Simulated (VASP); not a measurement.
# MnCoGe (P6_3/mmc) in VASP: further runs

The runs below take MnCoGe through single point, with PBEsol.

All numbers are computed with VASP 6.6.1; they aren't measurements. Logs are shortened: lines on timing, memory, paths and dates and some standing lists are left out, and cuts for length are marked.

### Step 1. The cell of the first run

The structure is hexagonal, space group P6_3/mmc (No. 194). Conventional cell: a = 4.027 Å, b = 4.027 Å, c = 5.032 Å, α = 90.00°, β = 90.00°, γ = 120.00°. Mn (site symmetry -3m) has 2 Mn at 2.52 Å and 6 Co at 2.64 Å and 6 Ge at 2.64 Å within 3.3 Å. Co (site symmetry -6m2) has 5 Ge at 2.32 to 2.52 Å and 6 Mn at 2.64 Å within 3.1 Å. Ge (site symmetry -6m2) has 5 Co at 2.32 to 2.52 Å and 6 Mn at 2.64 Å within 3.1 Å.

### Step 2. Single point, PBEsol, collinear spin, ferromagnetic start

Input file INCAR:

```
SYSTEM = MnCoGe
ALGO = Normal
EDIFF = 1E-6
ENCUT = 600
GGA = PS
GGA_COMPAT = .False.
ISIF = 2
ISMEAR = 0
ISPIN = 2
LASPH = .True.
LCHARG = .False.
LMAXMIX = 4
LORBIT = 11
LREAL = .False.
LWAVE = .False.
MAGMOM = 3.02 3.02 0.51 0.51 0 0
NBANDS = 49
NELM = 200
PREC = Accurate
SIGMA = 0.1
```

Input file KPOINTS:

```
k-points
0
Gamma
  6 6 4
  0 0 0
```

Input file POSCAR:

```
MnCoGe
1.0
    4.0267770783      0.0000000000      0.0000000000
   -2.0133885392      3.4872912452      0.0000000000
    0.0000000000      0.0000000000      5.0317472664
Mn Co Ge
2 2 2
Direct
    0.0000000000      0.0000000000      0.0000000000
    0.0000000000      0.0000000000      0.5000000000
    0.3333333333      0.6666666667      0.7500000000
    0.6666666667      0.3333333333      0.2500000000
    0.6666666667      0.3333333333      0.7500000000
    0.3333333333      0.6666666667      0.2500000000
```

Potentials or basis: VASP PAW PBE potentials, release 64 (Mn_pv, Co, Ge_d).

On the command line:

```
> cat potpaw_PBE.64/Mn_pv/POTCAR potpaw_PBE.64/Co/POTCAR potpaw_PBE.64/Ge_d/POTCAR > POTCAR
> mpirun -np 1 vasp_std > vasp.out
```

OUTCAR:

```text
SYSTEM = MnCoGe
   EDIFF = 1E-6
   ENCUT = 600
   GGA = PS
   ISIF = 2
   ISMEAR = 0
   ISPIN = 2
   LASPH = .True.
   LORBIT = 11
   LREAL = .False.
   NELM = 200
   PREC = Accurate

 ion  position               nearest neighbor table
   1  0.000  0.000  0.000-   2 2.52   2 2.52   4 2.64   5 2.64   6 2.64   3 2.64   4 2.64   5 2.64
                             3 2.64   6 2.64   4 2.64   5 2.64   3 2.64   6 2.64
   2  0.000  0.000  0.500-   1 2.52   1 2.52   4 2.64   5 2.64   6 2.64   3 2.64   4 2.64   5 2.64
                             3 2.64   6 2.64   4 2.64   5 2.64   3 2.64   6 2.64
   3  0.333  0.667  0.750-   5 2.32   5 2.32   5 2.32   6 2.52   6 2.52   1 2.64   2 2.64   2 2.64
                             1 2.64   2 2.64   1 2.64
   4  0.667  0.333  0.250-   6 2.32   6 2.32   6 2.32   5 2.52   5 2.52   1 2.64   2 2.64   1 2.64
                             2 2.64   1 2.64   2 2.64
   5  0.667  0.333  0.750-   3 2.32   3 2.32   3 2.32   4 2.52   4 2.52   1 2.64   2 2.64   1 2.64
                             2 2.64   1 2.64   2 2.64
   6  0.333  0.667  0.250-   4 2.32   4 2.32   4 2.32   3 2.52   3 2.52   1 2.64   2 2.64   2 2.64
                             1 2.64   2 2.64   1 2.64

  LATTYP: Found a hexagonal cell.
 ALAT       =     4.0267770783
 C/A-ratio  =     1.2495718458

  Lattice vectors:

 A1 = (   4.0267770783,   0.0000000000,   0.0000000000)
 A2 = (  -2.0133885392,   3.4872912452,   0.0000000000)
 A3 = (   0.0000000000,   0.0000000000,   5.0317472664)

Analysis of symmetry for initial positions (statically):
=====================================================================
 Subroutine PRICEL returns:
 Original cell was already a primitive cell.

 Routine SETGRP: Setting up the symmetry group for a
 hexagonal supercell.

 Subroutine GETGRP returns: Found 24 space group operations
 (whereof 12 operations were pure point group operations)
 out of a pool of 24 trial point group operations.

The static configuration has the point symmetry D_3d.
 The point group associated with its full space group is D_6h.

Analysis of symmetry for dynamics (positions and initial velocities):
=====================================================================
 Subroutine PRICEL returns:
 Original cell was already a primitive cell.

 Routine SETGRP: Setting up the symmetry group for a
 hexagonal supercell.

 Subroutine GETGRP returns: Found 24 space group operations
 (whereof 12 operations were pure point group operations)
 out of a pool of 24 trial point group operations.

The dynamic configuration has the point symmetry D_3d.
 The point group associated with its full space group is D_6h.

Analysis of structural, dynamic, and magnetic symmetry:
=====================================================================
 Subroutine PRICEL returns:
 Original cell was already a primitive cell.

 Routine SETGRP: Setting up the symmetry group for a
 hexagonal supercell.

 Subroutine GETGRP returns: Found 24 space group operations
 (whereof 12 operations were pure point group operations)
 out of a pool of 24 trial point group operations.

The overall configuration has the point symmetry D_3d.
 The point group associated with its full space group is D_6h.

 Subroutine INISYM returns: Found 24 space group operations
 (whereof 12 operations are pure point group operations),
 and found     1 'primitive' translations

----------------------------------------------------------------------------------------

                                     Primitive cell

  volume of cell :      70.6585

  direct lattice vectors                    reciprocal lattice vectors
     4.026777078  0.000000000  0.000000000     0.248337561  0.143377758  0.000000000
    -2.013388539  3.487291245  0.000000000     0.000000000  0.286755516  0.000000000
     0.000000000  0.000000000  5.031747266     0.000000000  0.000000000  0.198738122

  length of vectors
     4.026777078  4.026777078  5.031747266     0.286755516  0.286755516  0.198738122

  position of ions in fractional coordinates (direct lattice)
     0.000000000  0.000000000  0.000000000
     0.000000000  0.000000000  0.500000000
     0.333333333  0.666666667  0.750000000
     0.666666667  0.333333333  0.250000000
     0.666666667  0.333333333  0.750000000
     0.333333333  0.666666667  0.250000000

[... 57 lines left out ...]
  0.333333  0.333333  0.500000      2.000000
   k-points           NKPTS =     21   k-points in BZ     NKDIM =     21   number of bands    NBANDS=     49
   number of dos      NEDOS =    301   number of ions     NIONS =      6
   total plane-waves  NPLWV =  40960
   dimension x,y,z NGX =    32 NGY =   32 NGZ =   40
   dimension x,y,z NGXF=    64 NGYF=   64 NGZF=   80
   ions per type =               2   2   2
   NGX,Y,Z   is equivalent  to a cutoff of  13.21, 13.21, 13.22 a.u.
   NGXF,Y,Z  is equivalent  to a cutoff of  26.42, 26.42, 26.43 a.u.
 SYSTEM =  MnCoGe
   PREC   = accura    normal or accurate (medium, high low for compatibility)
   ISTART =      0    job   : 0-new  1-cont  2-samecut
   ICHARG =      2    charge: 1-file 2-atom 10-const
   ISPIN  =      2    spin polarized calculation?
   LNONCOLLINEAR =      F non collinear calculations
   LSORBIT =      F    spin-orbit coupling
   LASPH  =      T    aspherical Exc in radial PAW
   ENCUT  =  600.0 eV  44.10 Ry    6.64 a.u.   8.04  8.04 10.05*2*pi/ulx,y,z
   NELM   =    200;   NELMIN=  2; NELMDL= -5     # of ELM steps
   EDIFF  = 0.1E-05   stopping-criterion for ELM
   LREAL  =      F    real-space projection
   EDIFFG = 0.1E-04   stopping-criterion for IOM
   NSW    =      0    number of steps for IOM
   IBRION =     -1    ionic relax: 0-MD 1-quasi-New 2-CG
   NFREE  =      0    steps in history (QN), initial steepest desc. (CG)
   ISIF   =      2    stress and relaxation
   ISYM   =      2    0-nonsym 1-usesym 2-fastsym
   POTIM  = 0.5000    time-step for ionic-motion
   TEBEG  =    0.0;   TEEND  =   0.0 temperature during run
   PSTRESS=    0.0 pullay stress
   NELECT =      72.0000    total number of electrons
   NUPDOWN=      -1.0000    fix difference up-down
   EMIN   =  10.00;   EMAX   =-10.00  energy-range for DOS
   EFERMI =   0.00;   METHOD = LEGACY
   ISMEAR =     0;   SIGMA  =   0.10  broadening in eV -4-tet -1-fermi 0-gaus
   EFERMI_NEDOS =   21; number of points for ismear=-14 and -15
   IALGO  =     38    algorithm
   IMIX   =      4    mixing-type and parameters
     AMIX     =   0.40;   BMIX     =  1.00
     AMIX_MAG =   1.60;   BMIX_MAG =  1.00
  volume/ion in A,a.u.               =      11.78        79.47
  Fermi-wavevector in a.u.,A,eV,Ry     =   1.647394  3.113123 36.924942  2.713907
  Thomas-Fermi vector in A             =   2.736860
   LORBIT       =     11    0 simple, 1 ext, 2 COOP (PROOUT), +10 PAW based schemes
   GGA     = PS    functional components
   LHFCALC =     F    Hartree Fock is set to
   AEXX    =    0.0000 exact exchange contribution
   IVDW    =     0    specifies the selected vdW correction
   LEPSILON=     F    determine dielectric tensor
   LRPA    =     F    only Hartree local field effects (RPA)
 spin polarized calculation
 Gauss-broadening in eV      SIGMA  =   0.10
  energy-cutoff  :      600.00
  volume of cell :       70.66
 maximum number of plane-waves:      2368
   NGX = 17   NGY = 17   NGZ = 21

 number of electron      71.9999987 magnetization       6.2047884

 Free energy of the ion-electron system (eV)
  ---------------------------------------------------
  ext. energy  EPLUGINS =         0.00000000
  ---------------------------------------------------
  free energy    TOTEN  =       -46.11310715 eV

  energy without entropy =      -46.09697124  energy(sigma->0) =      -46.10503920

 E-fermi :  10.4292     XC(G=0): -13.5528

 val. band max:       10.3724837957   @ k =   0.1667   0.0000   0.0000
 cond. band min:      10.4479841362   @ k =   0.3333   0.1667   0.0000
 fundamental gap:      0.0755003405
 Fermi energy:        10.4292006542

 spin component 1

 k-point     1 :       0.0000    0.0000    0.0000
  band No.  band energies     occupation
      1     -38.7816      1.00000
      2     -38.7816      1.00000
      3     -38.7443      1.00000
      4     -38.7443      1.00000
      5     -38.7108      1.00000
      6     -38.3676      1.00000
[... 1060 lines left out ...]
     47      18.9150      0.00000
     48      18.9150      0.00000
 Fermi energy:        10.4292006542

 spin component 2

 k-point     1 :       0.0000    0.0000    0.0000
  band No.  band energies     occupation
      1     -36.1416      1.00000
      2     -35.9028      1.00000
      3     -35.9028      1.00000
      4     -35.8604      1.00000
      5     -35.8604      1.00000
      6     -35.7651      1.00000
[... 1060 lines left out ...]
     47      19.4147      0.00000
     48      19.4147      0.00000
 [bands above 48 left out]

------------------------ aborting loop because EDIFF is reached ----------------------------------------

  FORCE on cell =-STRESS in cart. coord.  units (eV):
  Direction    XX          YY          ZZ          XY          YZ          ZX
  --------------------------------------------------------------------------------------
  -------------------------------------------------------------------------------------
  Total        0.2005550      0.2005550      0.1706924     -0.0000000      0.0000000      0.0000000
  in kB        4.5475697      4.5475697      3.8704383     -0.0000000      0.0000000      0.0000000
  external PRESSURE =       4.3218593 kB  Pullay stress =       0.0000000 kB

 VOLUME and BASIS-vectors are now :
 -----------------------------------------------------------------------------
  energy-cutoff  :      600.00
  volume of cell :       70.66
      direct lattice vectors                 reciprocal lattice vectors
     4.026777078  0.000000000  0.000000000     0.248337561  0.143377758  0.000000000
    -2.013388539  3.487291245  0.000000000     0.000000000  0.286755516  0.000000000
     0.000000000  0.000000000  5.031747266     0.000000000  0.000000000  0.198738122

 POSITION                                       TOTAL-FORCE (eV/Angst)
 -----------------------------------------------------------------------------------
      0.00000      0.00000      0.00000        -0.000000     -0.000000      0.000000
      0.00000      0.00000      2.51587        -0.000000     -0.000000      0.000000
     -0.00000      2.32486      3.77381         0.000000     -0.000000      0.000000
      2.01339      1.16243      1.25794        -0.000000     -0.000000     -0.000000
      2.01339      1.16243      3.77381        -0.000000     -0.000000     -0.000000
     -0.00000      2.32486      1.25794         0.000000      0.000000      0.000000
 -----------------------------------------------------------------------------------
    total drift:                               -0.000000      0.000000      0.000000

  FREE ENERGIE OF THE ION-ELECTRON SYSTEM (eV)
  ---------------------------------------------------
  free  energy   TOTEN  =       -46.1131071534 eV

  energy  without entropy=      -46.0969712417  energy(sigma->0) =      -46.10503920

 total charge

# of ion       s       p       d       tot
------------------------------------------
    1        0.309   6.312   5.143  11.763
    2        0.309   6.312   5.143  11.763
    3        0.456   0.539   7.523   8.517
    4        0.456   0.539   7.523   8.517
    5        1.088   1.351  10.129  12.568
    6        1.088   1.351  10.129  12.568
--------------------------------------------------
tot          3.705  16.403  45.589  65.697

 magnetization (x)

# of ion       s       p       d       tot
------------------------------------------
    1        0.012   0.024   2.608   2.645
    2        0.012   0.024   2.608   2.645
    3       -0.016  -0.011   0.500   0.474
    4       -0.016  -0.011   0.500   0.474
    5       -0.010  -0.083   0.014  -0.079
    6       -0.010  -0.083   0.014  -0.079
--------------------------------------------------
tot         -0.027  -0.139   6.245   6.078
```

Run time: 2.6 min. Hardware: 1 thread of Intel Xeon 6975P-C, shared host; peak memory 0.31 GiB.

Results:

| Property | Result |
| --- | --- |
| Free energy | -46.1131 eV |
| Pressure | 0.4 GPa |
| Net moment | 6.20 μB per cell |
| Site moments | Mn +2.65; Co +0.47; Ge -0.08 μB |
| Valence electrons inside the program's atomic spheres | Mn 11.76; Co 8.52; Ge 12.57 |

Caveat: the PAW data sets were made with another functional, which shifts forces and pressure a little.

### Step 3. Single point, PBEsol, collinear spin, ferrimagnetic start

This run uses another cell than the first one, of 12.43 Å³/atom.

Input file INCAR:

```
SYSTEM = MnCoGe
ALGO = Normal ; EDIFF = 1E-6
ENCUT = 600 ; GGA = PS
GGA_COMPAT = .FALSE. ; ISIF = 2
ISMEAR = 0 ; ISPIN = 2
LASPH = .TRUE. ; LCHARG = .FALSE.
LMAXMIX = 4 ; LORBIT = 11
LREAL = .FALSE. ; LWAVE = .FALSE.
MAGMOM = 3.5 3.5 -1.5 -1.5 0 0 ; NBANDS = 49
NELM = 200 ; PREC = Accurate
SIGMA = 0.1
```

Input file KPOINTS:

```
k-points
0
G
  6 6 4
  0 0 0
```

Input file POSCAR:

```
MnCoGe
1.0
    4.0911399260      0.0000000000      0.0000000000
   -2.0455699630      3.5430311060      0.0000000000
    0.0000000000      0.0000000000      5.1438820000
Mn Co Ge
2 2 2
Direct
    0.0000000000      0.0000000000      0.0000000000
    0.0000000000      0.0000000000      0.5000000000
    0.3333333300      0.6666666700      0.7500000000
    0.6666666700      0.3333333300      0.2500000000
    0.6666666700      0.3333333300      0.7500000000
    0.3333333300      0.6666666700      0.2500000000
```

Potentials or basis: VASP PAW PBE potentials, release 64 (Mn_pv, Co, Ge_d).

On the command line:

```
> cat potpaw_PBE.64/Mn_pv/POTCAR potpaw_PBE.64/Co/POTCAR potpaw_PBE.64/Ge_d/POTCAR > POTCAR
> mpirun -np 1 vasp_std > vasp.out
```

It took 3.1 min on 1 thread of Intel Xeon 6975P-C, shared host; peak memory 0.35 GiB.

Results (log left out):

* Free energy: -46.0096 eV
* Pressure: -8.7 GPa
* Net moment: 6.41 μB per cell
* Site moments: Mn +2.79; Co +0.44; Ge -0.09 μB
* Valence electrons inside the program's atomic spheres: Mn 11.68; Co 8.41; Ge 12.49

Stress tensor (GPa, compression positive):
```
-8.80  0.00  0.00
 0.00 -8.80  0.00
 0.00  0.00 -8.39
```

Levels at points of the mesh, in eV from the Fermi level:
Spin up:
| k point | band 37 | band 38 | band 39 | band 40 | band 41 | band 42 | band 43 | band 44 |
| --- | --- | --- | --- | --- | --- | --- | --- | --- |
| (0.00, 0.00, 0.00) | -0.18 | -0.18 | 0.72 | 2.14 | 2.94 | 3.09 | 3.09 | 3.10 |
| (0.50, 0.00, 0.00) | -1.07 | -1.03 | -0.46 | -0.20 | -0.03 | 0.96 | 2.18 | 3.63 |
| (0.00, 0.00, 0.50) | -0.69 | -0.69 | 1.43 | 1.43 | 3.45 | 3.45 | 3.45 | 3.45 |
| (0.50, 0.00, 0.50) | -1.06 | -1.06 | -0.41 | -0.41 | 1.36 | 1.36 | 2.80 | 2.80 |
Spin down:
| k point | band 29 | band 30 | band 31 | band 32 | band 33 | band 34 | band 35 | band 36 |
| --- | --- | --- | --- | --- | --- | --- | --- | --- |
| (0.00, 0.00, 0.00) | -0.95 | -0.95 | -0.26 | -0.12 | 0.67 | 0.67 | 1.41 | 1.41 |
| (0.50, 0.00, 0.00) | -1.20 | -1.14 | -0.90 | -0.54 | -0.50 | -0.34 | -0.15 | 0.76 |
| (0.00, 0.00, 0.50) | 0.17 | 0.17 | 0.23 | 0.23 | 0.23 | 0.23 | 0.99 | 0.99 |
| (0.50, 0.00, 0.50) | -1.03 | -1.03 | -0.97 | -0.97 | 0.29 | 0.29 | 0.82 | 0.82 |

Caveat: the PAW data sets were made with another functional, which shifts forces and pressure a little.
